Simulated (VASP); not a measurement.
# Band-edge properties of K2Te, part 2 of 8

Wanted: where the band edges of K2Te lie, how heavy the carriers are and how strain moves the gap. The start is a cell from a database of measured crystal structures.

VASP 6.6.1, plane waves and PAW; the level of theory is named at each step.

So far, least gap on mesh and path (eV): step 3 (bands on a dense mesh) 1.97.

The database entry behind the starting cell differs from later determinations by our own check (0.1 to 0.3 % short, probably kX units), so it need not match the best structure at ambient conditions.

## 4. Effective masses

Level of this step: LDA; plane waves and PAW (K_sv, Te) (VASP).

Masses follow from the curvature at each edge; two step lengths test the parabola and the numerical noise.

File INCAR:

```
SYSTEM = K2Te
PREC = Accurate
ENCUT = 400
EDIFF = 1E-08
NELM = 100
ISMEAR = 0
SIGMA = 0.02
LREAL = .FALSE.
ALGO = Normal
GGA = CA
NBANDS = 18
LORBIT = 11
LWAVE = .FALSE.
LCHARG = .FALSE.
KPAR = 4
```

File POSCAR:

```
K2Te
1.0
    0.0000000000      4.0760000000      4.0760000000
    4.0760000000      0.0000000000      4.0760000000
    4.0760000000      4.0760000000      0.0000000000
K Te
2 1
Direct
    0.2500000000      0.2500000000      0.2500000000
    0.7500000000      0.7500000000      0.7500000000
    0.0000000000      0.0000000000      0.0000000000
```

File KPOINTS:

```
Automatic mesh
0
Gamma
6 6 6
0 0 0
```

File KPOINTS_OPT:

```
points round the band edges
26
Reciprocal
  0.5000000000   0.0000000000   0.0000000000 1
  0.0000000000   0.0000000000   0.0000000000 1
  0.5000000000  -0.0051897244  -0.0051897244 1
  0.5000000000   0.0051897244   0.0051897244 1
  0.4948102756   0.0000000000  -0.0051897244 1
  0.5051897244   0.0000000000   0.0051897244 1
  0.4948102756  -0.0051897244   0.0000000000 1
  0.5051897244   0.0051897244   0.0000000000 1
  0.5000000000  -0.0194614664  -0.0194614664 1
  0.5000000000   0.0194614664   0.0194614664 1
  0.4805385336   0.0000000000  -0.0194614664 1
  0.5194614664   0.0000000000   0.0194614664 1
  0.4805385336  -0.0194614664   0.0000000000 1
  0.5194614664   0.0194614664   0.0000000000 1
 -0.0000000000  -0.0051897244  -0.0051897244 1
  0.0000000000   0.0051897244   0.0051897244 1
 -0.0051897244   0.0000000000  -0.0051897244 1
  0.0051897244   0.0000000000   0.0051897244 1
 -0.0051897244  -0.0051897244   0.0000000000 1
  0.0051897244   0.0051897244   0.0000000000 1
 -0.0000000000  -0.0194614664  -0.0194614664 1
  0.0000000000   0.0194614664   0.0194614664 1
 -0.0194614664   0.0000000000  -0.0194614664 1
  0.0194614664   0.0000000000   0.0194614664 1
 -0.0194614664  -0.0194614664   0.0000000000 1
  0.0194614664   0.0194614664   0.0000000000 1
```

PAW data sets: K_sv and Te (LDA family, release 64).

Run with:

```sh
mpirun -np 4 vasp_std
```

What it wrote:

```text
[... set-up lines as in an earlier step ...]
 entering main loop
       N       E                     dE             d eps       ncg     rms          rms(c)
[... 11 cycles as in an earlier step ...]
DAV:  12    -0.921715125696E+01   -0.74050E-05   -0.33933E-05   856   0.196E-02    0.221E-02
DAV:  13    -0.921716190443E+01   -0.10647E-04   -0.11672E-05   756   0.160E-02    0.618E-03
DAV:  14    -0.921716194277E+01   -0.38344E-07   -0.31598E-07   794   0.293E-03    0.371E-03
DAV:  15    -0.921716189917E+01    0.43601E-07   -0.31679E-07   796   0.369E-03    0.112E-03
DAV:  16    -0.921716189796E+01    0.12114E-08   -0.12273E-07   762   0.149E-03    0.480E-04
DAV:  17    -0.921716189763E+01    0.33629E-09   -0.84928E-09   468   0.637E-04
   1 F= -.92171619E+01 E0= -.92171619E+01  d E =-.301786E-32
 Start KPOINTS_OPT (optional k-point list driver)
k-point batch [1-16\26]
       N       E                     dE             ncg
DAV:   1    -0.253458419399E+04   -0.89835E+04      576
DAV:   2    -0.459989581306E+04   -0.20653E+04      620
DAV:   3    -0.477916251046E+04   -0.17927E+03     1100
DAV:   4    -0.478576739185E+04   -0.66049E+01      742
DAV:   5    -0.478605221225E+04   -0.28482E+00      942
DAV:   6    -0.478605653578E+04   -0.43235E-02      760
DAV:   7    -0.478605672785E+04   -0.19208E-03     1000
DAV:   8    -0.478605673533E+04   -0.74781E-05      816
DAV:   9    -0.478605673573E+04   -0.40216E-06      872
DAV:  10    -0.478605673575E+04   -0.18736E-07      592
DAV:  11    -0.478605673575E+04   -0.18317E-08      568
k-point batch [17-26\26]
       N       E                     dE             ncg
DAV:   1     0.287273391465E+03   -0.22625E+04      360
DAV:   2    -0.984749264070E+03   -0.12720E+04      382
DAV:   3    -0.109324341675E+04   -0.10849E+03      668
DAV:   4    -0.109623958344E+04   -0.29962E+01      448
DAV:   5    -0.109644291396E+04   -0.20333E+00      630
DAV:   6    -0.109644495230E+04   -0.20383E-02      534
DAV:   7    -0.109644501841E+04   -0.66114E-04      702
DAV:   8    -0.109644501926E+04   -0.85036E-06      536
DAV:   9    -0.109644501930E+04   -0.37367E-07      654
DAV:  10    -0.109644501930E+04   -0.15559E-08      448
```

Elapsed: 8.2 s, on 4 MPI ranks of Intel Xeon 6975P-C (Granite Rapids), shared host; peak memory 0.86 GiB; 31 s of CPU time.

From OUTCAR (step 4):

```text
The static configuration has the point symmetry O_h .

 Found     16 irreducible k-points:

   NELECT =      24.0000    total number of electrons

 E-fermi :  -0.2346

 k-point     1 :       0.0000    0.0000    0.0000
  band No.  band energies     occupation
    ...
      8     -13.2278      2.00000
      9      -8.9890      2.00000
     10      -0.4581      2.00000
     11      -0.4581      2.00000
     12      -0.4581      2.00000
     13       1.5738      0.00000
     14       4.4406      0.00000
     15       4.4406      0.00000
     16       5.9804      0.00000
     17       5.9804      0.00000
    ...

 k-point     2 :       0.1667    0.0000    0.0000
  band No.  band energies     occupation
    ...
      8     -13.2361      2.00000
      9      -8.9548      2.00000
     10      -0.7207      2.00000
     11      -0.4431      2.00000
     12      -0.4431      2.00000
     13       2.1213      0.00000
     14       4.4207      0.00000
     15       4.4207      0.00000
     16       5.5852      0.00000
     17       5.8760      0.00000
    ...

  Total       -0.9581300     -0.9581300     -0.9581300      0.0000000      0.0000000      0.0000000
  in kB      -11.3345035    -11.3345035    -11.3345035      0.0000000      0.0000000      0.0000000
  external PRESSURE =     -11.3345035 kB  Pullay stress =       0.0000000 kB

 POSITION                                       TOTAL-FORCE (eV/Angst)
 -----------------------------------------------------------------------------------
      2.03800      2.03800      2.03800         0.000000      0.000000      0.000000
      6.11400      6.11400      6.11400        -0.000000     -0.000000     -0.000000
      0.00000      0.00000      0.00000         0.000000     -0.000000      0.000000
 -----------------------------------------------------------------------------------
    total drift:                                0.000000     -0.000000      0.000000

  FREE ENERGIE OF THE ION-ELECTRON SYSTEM (eV)
  ---------------------------------------------------
  free  energy   TOTEN  =        -9.2171618976 eV

  energy  without entropy=       -9.2171618976  energy(sigma->0) =       -9.21716190

 total charge
# of ion       s       p       d       tot
------------------------------------------
    1        1.964   5.555   0.028   7.546
    2        1.964   5.555   0.028   7.546
    3        1.345   2.094   0.001   3.440
--------------------------------------------------
tot          5.272  13.204   0.057  18.533

[... 8 parts as in an earlier step ...]

[... 5 further parts left out ...]
```

Numbers from this step:

```
SCF cycles           : 17
bands                : 18
irreducible k-points : 16
Fermi energy         : -0.2346 eV
pressure             : -1.133 GPa
```

Central differences; holes have negative curvature. Effective masses along the Cartesian axes:

```
edge  band from the gap  direction  step (Å⁻¹)  mass (electron masses)
 VBM                 -1          x       0.008                  -47.07
 VBM                 -2          x       0.008                  -1.143
 VBM                 -1          y       0.008                  -47.35
 VBM                 -2          y       0.008                  -1.143
 VBM                 -1          z       0.008                  -47.35
 VBM                 -2          z       0.008                  -1.143
 VBM                 -1          x        0.03                  -139.8
 VBM                 -2          x        0.03                  -1.166
 VBM                 -1          y        0.03                    -140
 VBM                 -2          y        0.03                  -1.166
 VBM                 -1          z        0.03                    -140
 VBM                 -2          z        0.03                  -1.166
 CBM                  1          x       0.008                  0.2799
 CBM                  1          y       0.008                  0.2799
 CBM                  1          z       0.008                  0.2799
 CBM                  1          x        0.03                   0.281
 CBM                  1          y        0.03                   0.281
 CBM                  1          z        0.03                   0.281
```

The run ends at a pressure of -1.13 GPa.

## 5. Bands with spin-orbit coupling

This step: LDA, spin-orbit coupling; plane waves and PAW (K_sv, Te) (VASP 6.6.1).

Spin-orbit coupling can split and shift the band edges, more so for heavy elements, so the bands are solved again with spinors.

File INCAR:

```
SYSTEM = K2Te
PREC = Accurate
ENCUT = 400
EDIFF = 1E-06
NELM = 100
ISMEAR = 0
SIGMA = 0.02
LREAL = .FALSE.
ALGO = Normal
GGA = CA
LNONCOLLINEAR = .TRUE.
MAGMOM = 0 0 0 0 0 0 0 0 0
NBANDS = 36
GGA_COMPAT = .FALSE.
LASPH = .TRUE.
LSORBIT = .TRUE.
LORBIT = 11
LWAVE = .FALSE.
LCHARG = .FALSE.
KPAR = 4
ISIF = 2
```

POSCAR is that of step 4.

KPOINTS is that of step 4.

File KPOINTS_OPT:

```
Line mode
16
Line-mode
Reciprocal
  0.00000000   0.00000000   0.00000000 GAMMA
  0.50000000   0.00000000   0.50000000 X

  0.50000000   0.00000000   0.50000000 X
  0.50000000   0.25000000   0.75000000 W

  0.50000000   0.25000000   0.75000000 W
  0.37500000   0.37500000   0.75000000 K

  0.37500000   0.37500000   0.75000000 K
  0.00000000   0.00000000   0.00000000 GAMMA

  0.00000000   0.00000000   0.00000000 GAMMA
  0.50000000   0.50000000   0.50000000 L

  0.50000000   0.50000000   0.50000000 L
  0.62500000   0.25000000   0.62500000 U

  0.62500000   0.25000000   0.62500000 U
  0.50000000   0.25000000   0.75000000 W

  0.50000000   0.25000000   0.75000000 W
  0.50000000   0.50000000   0.50000000 L

  0.50000000   0.50000000   0.50000000 L
  0.37500000   0.37500000   0.75000000 K

  0.62500000   0.25000000   0.62500000 U
  0.50000000   0.00000000   0.50000000 X
```

Run with:

```sh
mpirun -np 4 vasp_ncl
```

What it wrote:

```text
[... set-up lines as in an earlier step ...]
 entering main loop
       N       E                     dE             d eps       ncg     rms          rms(c)
DAV:   1     0.144716894515E+03    0.14472E+03   -0.86754E+03  1176   0.903E+02
DAV:   2     0.311317823658E+01   -0.14160E+03   -0.13496E+03  1312   0.295E+02
DAV:   3    -0.933487215172E+01   -0.12448E+02   -0.12392E+02  1764   0.697E+01
DAV:   4    -0.997641275419E+01   -0.64154E+00   -0.63848E+00  1828   0.152E+01
DAV:   5    -0.100036711858E+02   -0.27258E-01   -0.27256E-01  1672   0.235E+00    0.566E+00
DAV:   6    -0.942315786303E+01    0.58051E+00   -0.76883E-01  1300   0.327E+00    0.419E+00
DAV:   7    -0.931957556105E+01    0.10358E+00   -0.38928E-01  1520   0.208E+00    0.274E+00
DAV:   8    -0.932290809648E+01   -0.33325E-02   -0.68903E-02  1648   0.915E-01    0.132E+00
DAV:   9    -0.932340546179E+01   -0.49737E-03   -0.14697E-02  1336   0.629E-01    0.288E-01
DAV:  10    -0.932327476901E+01    0.13069E-03   -0.17162E-03  1436   0.194E-01    0.144E-01
DAV:  11    -0.932363967725E+01   -0.36491E-03   -0.17455E-04  1464   0.615E-02    0.795E-02
DAV:  12    -0.932392093743E+01   -0.28126E-03   -0.13914E-04  1324   0.516E-02    0.222E-02
DAV:  13    -0.932393217272E+01   -0.11235E-04   -0.79353E-06  1456   0.139E-02    0.949E-03
DAV:  14    -0.932393627170E+01   -0.40990E-05   -0.34084E-06  1088   0.907E-03    0.455E-03
DAV:  15    -0.932393645923E+01   -0.18753E-06   -0.43478E-07  1068   0.376E-03
   1 F= -.93239365E+01 E0= -.93239365E+01  d E =-.449448E-19  mag=     0.0000    -0.0000    -0.0000
 Start KPOINTS_OPT (optional k-point list driver)
k-point batch [1-16\160]
       N       E                     dE             ncg
DAV:   1    -0.236539347245E+04   -0.58844E+04     1184
DAV:   2    -0.458313694164E+04   -0.22177E+04     1352
DAV:   3    -0.477471413517E+04   -0.19158E+03     1772
DAV:   4    -0.478544258889E+04   -0.10728E+02     1816
DAV:   5    -0.478589670125E+04   -0.45411E+00     1776
DAV:   6    -0.478590209373E+04   -0.53925E-02     1760
DAV:   7    -0.478590227644E+04   -0.18272E-03     1708
DAV:   8    -0.478590228293E+04   -0.64860E-05     1568
DAV:   9    -0.478590228314E+04   -0.20723E-06     1108
[...]
k-point batch [145-160\160]
       N       E                     dE             ncg
DAV:   1    -0.241407174460E+04   -0.10743E+05     1176
DAV:   2    -0.459354909180E+04   -0.21795E+04     1336
DAV:   3    -0.478225187844E+04   -0.18870E+03     1784
DAV:   4    -0.479380093970E+04   -0.11549E+02     1824
DAV:   5    -0.479418916779E+04   -0.38823E+00     1656
DAV:   6    -0.479419577875E+04   -0.66110E-02     1736
DAV:   7    -0.479419602035E+04   -0.24161E-03     1752
DAV:   8    -0.479419602514E+04   -0.47860E-05     1444
DAV:   9    -0.479419602538E+04   -0.24521E-06     1144
```

Elapsed: 1.8 min, on 4 MPI ranks; peak memory 1.8 GiB; 7 min of CPU time.

OUTCAR, selected parts (step 5):

```text
   k-points           NKPTS =     16   k-points in BZ     NKDIM =     16   number of bands    NBANDS=     36

   NELECT =      24.0000    total number of electrons

 E-fermi :  -0.0727

 k-point     1 :       0.0000    0.0000    0.0000
  band No.  band energies     occupation
    ...
     20      -0.9002      1.00000
     21      -0.2575      1.00000
     22      -0.2575      1.00000
     23      -0.2575      1.00000
     24      -0.2575      1.00000
     25       1.5721      0.00000
     26       1.5721      0.00000
     27       4.4388      0.00000
     28       4.4388      0.00000
     29       4.4388      0.00000
    ...

  Total       -0.9429975     -0.9429975     -0.9429975      0.0000000      0.0000000     -0.0000000
  in kB      -11.1554893    -11.1554893    -11.1554893      0.0000000      0.0000000     -0.0000000
  external PRESSURE =     -11.1554893 kB  Pullay stress =       0.0000000 kB

 POSITION                                       TOTAL-FORCE (eV/Angst)
 -----------------------------------------------------------------------------------
      2.03800      2.03800      2.03800         0.000000     -0.000000     -0.000000
      6.11400      6.11400      6.11400        -0.000000      0.000000      0.000000
      0.00000      0.00000      0.00000         0.000000     -0.000000     -0.000000
 -----------------------------------------------------------------------------------
    total drift:                                0.000000      0.000000      0.000000

  FREE ENERGIE OF THE ION-ELECTRON SYSTEM (eV)
  ---------------------------------------------------
  free  energy   TOTEN  =        -9.3239364592 eV

  energy  without entropy=       -9.3239364592  energy(sigma->0) =       -9.32393646

 Spin-Orbit-Coupling matrix elements
 Ion:    1  E_soc:     -0.0090214
 Ion:    2  E_soc:     -0.0090214
 Ion:    3  E_soc:     -0.1978772

 magnetization (x)
# of ion       s       p       d       tot
------------------------------------------
    1       -0.000   0.000   0.000  -0.000
    2       -0.000   0.000   0.000  -0.000
    3        0.000   0.000  -0.000  -0.000
--------------------------------------------------
tot         -0.000   0.000   0.000  -0.000

 magnetization (y)
# of ion       s       p       d       tot
------------------------------------------
    1        0.000   0.000  -0.000   0.000
    2        0.000   0.000  -0.000   0.000
    3       -0.000  -0.000   0.000  -0.000
--------------------------------------------------
tot         -0.000   0.000  -0.000   0.000

 magnetization (z)
# of ion       s       p       d       tot
------------------------------------------
    1       -0.000   0.000   0.000   0.000
    2       -0.000   0.000   0.000   0.000
    3        0.000  -0.000  -0.000  -0.000
--------------------------------------------------
tot         -0.000   0.000   0.000   0.000

[... 7 parts as in an earlier step ...]

[... 9 further parts left out ...]
```

LASPH is switched on together with spin-orbit coupling, so the change from the scalar run holds both.

Numbers from this step:

```
SCF cycles                        : 15
bands                             : 36
free energy (TOTEN)               : -9.324 eV
Fermi energy                      : -0.0727 eV
pressure                          : -1.116 GPa
least gap on mesh and path        : 1.765 eV
least direct gap on mesh and path : 1.829 eV
valence top at k                  : 0.5, 0.5, 0.5
```

The spin moment in the PAW sphere vanishes on all atoms.

On-site spin-orbit energy by atom:

```
atom  on-site spin-orbit energy (eV)
  K1                          -0.009
  K2                          -0.009
 Te3                          -0.198
```

The electronic bands at the labelled points (eV, zero at the valence-band top; v1 is the highest filled band, c1 the lowest empty one):

```
          point     v4     v3     v2     v1    c1    c2    c3    c4
              Γ  -0.06  -0.06  -0.06  -0.06  1.76  1.76  4.63  4.63
0.53 of the way  -0.33  -0.33  -0.05  -0.05  3.07  3.07  4.16  4.16
              X  -0.36  -0.36  -0.03  -0.03  2.77  2.77  3.92  3.92
0.53 of the way  -0.42  -0.42  -0.11  -0.11  2.93  2.93  4.16  4.16
              W  -0.50  -0.50  -0.17  -0.17  3.08  3.08  4.64  4.64
0.47 of the way  -0.48  -0.48  -0.15  -0.15  3.07  3.07  4.38  4.38
              K  -0.47  -0.47  -0.12  -0.12  3.06  3.06  4.22  4.22
0.47 of the way  -0.36  -0.36  -0.07  -0.07  3.27  3.27  4.33  4.33
              Γ  -0.06  -0.06  -0.06  -0.06  1.76  1.76  4.63  4.63
0.47 of the way  -0.29  -0.29  -0.04  -0.04  2.69  2.69  4.61  4.61
              L  -0.34  -0.34   0.00   0.00  3.58  3.58  4.28  4.28
0.47 of the way  -0.41  -0.41  -0.08  -0.08  3.62  3.62  3.99  3.99
              U  -0.47  -0.47  -0.12  -0.12  3.06  3.06  4.22  4.22
0.47 of the way  -0.48  -0.48  -0.14  -0.14  3.07  3.07  4.34  4.34
              W  -0.50  -0.50  -0.17  -0.17  3.08  3.08  4.64  4.64
0.53 of the way  -0.43  -0.43  -0.10  -0.10  3.53  3.53  4.10  4.10
              L  -0.34  -0.34   0.00   0.00  3.58  3.58  4.28  4.28
0.47 of the way  -0.41  -0.41  -0.08  -0.08  3.62  3.62  3.99  3.99
              K  -0.47  -0.47  -0.12  -0.12  3.06  3.06  4.22  4.22
      jump to U  -0.47  -0.47  -0.12  -0.12  3.06  3.06  4.22  4.22
0.47 of the way  -0.39  -0.39  -0.08  -0.08  2.86  2.86  4.03  4.03
              X  -0.36  -0.36  -0.03  -0.03  2.77  2.77  3.92  3.92
```

Of the projections kept (K, Te), the largest for each band there; the rest of the weight can lie on other orbitals:

```
point       v4       v3       v2       v1       c1       c2       c3       c4
    Γ  Te 0.93  Te 0.93  Te 0.92  Te 0.93  Te 0.57  Te 0.57   K 0.90   K 0.90
    X  Te 0.91  Te 0.91  Te 0.91  Te 0.91   K 0.85   K 0.85   K 0.86   K 0.86
    W  Te 0.89  Te 0.89  Te 0.90  Te 0.90   K 0.71   K 0.71   K 0.66   K 0.66
    K  Te 0.90  Te 0.90  Te 0.91  Te 0.91   K 0.74   K 0.74   K 0.69   K 0.69
    Γ  Te 0.92  Te 0.92  Te 0.92  Te 0.92  Te 0.57  Te 0.57   K 0.90   K 0.90
    L  Te 0.92  Te 0.92  Te 0.92  Te 0.92   K 0.62   K 0.62  Te 0.61  Te 0.61
```

(Continued in part 3 of 8.)

[Lines on the potential files, build, host, timing and source positions are cut from VASP's logs without a mark.]

[Logs are printed without paths, hosts, clocks, repeated set-up lines and the standing remarks that a program may print on its own settings, such as how far it seeks lower states.]

[Hosts, paths, dates, database ids (printed as entryN), source tags and the programs' standing remarks are cut or masked in the printed files.]

[In band tables of VASP the shares of atoms and orbitals are scaled to a sum of 1 inside the atoms' spheres.]
